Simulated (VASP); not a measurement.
TlCoF3, 5 atoms in the cell. The structure is cubic, space group Pm-3m (No. 221). Conventional cell: a = 4.200 Å, b = 4.200 Å, c = 4.200 Å, α = 90.00°, β = 90.00°, γ = 90.00°. Tl (site symmetry m-3m) has 12 F at 2.97 Å as nearest neighbours. Co (site symmetry m-3m) is surrounded by 6 F at 2.10 Å. F (site symmetry 4/mmm) is surrounded by 2 Co at 2.10 Å. The cell comes from a database or a generator and needn't be the stable form of this composition.

| Quantity | Value |
| --- | --- |
| Program | VASP 6.6.1 |
| Task | relaxation of cell and atoms |
| Functional | PBEsol |
| Potentials or basis | VASP PAW PBE potentials, release 64 (Tl_d, Co, F) |
| Cutoff | 600 eV |
| k mesh | 6 × 6 × 6 |
| Occupations | fermi-dirac, width 0.05 eV |
| Spin | collinear spin, ferromagnetic start |
| Starting moments | [0.0, 2.0, 0.0, 0.0, 0.0] μB |
| Further INCAR settings | ALGO = Fast; EDIFF = 1e-06; IBRION = 2; EDIFFG = -0.02; NSW = 40; ISIF = 3 |

Potentials or basis: VASP PAW PBE potentials, release 64 (Tl_d, Co, F).

Run with:

```console
$ cat potpaw_PBE.64/Tl_d/POTCAR potpaw_PBE.64/Co/POTCAR potpaw_PBE.64/F/POTCAR > POTCAR
$ mpirun -np 1 vasp_std > vasp.out
```

Hardware: 1 thread of Intel(R) Xeon(R) Platinum 8375C CPU @ 2.90GHz (Ice Lake), with other jobs on the host.

Task: How long does it take, and how much memory?

Result: Wall time 2.6 min on 1 thread of Intel(R) Xeon(R) Platinum 8375C CPU @ 2.90GHz (Ice Lake) (shared host), peak memory 0.29 GiB. Counts: scf iterations 29, k points 20, ion steps 2.
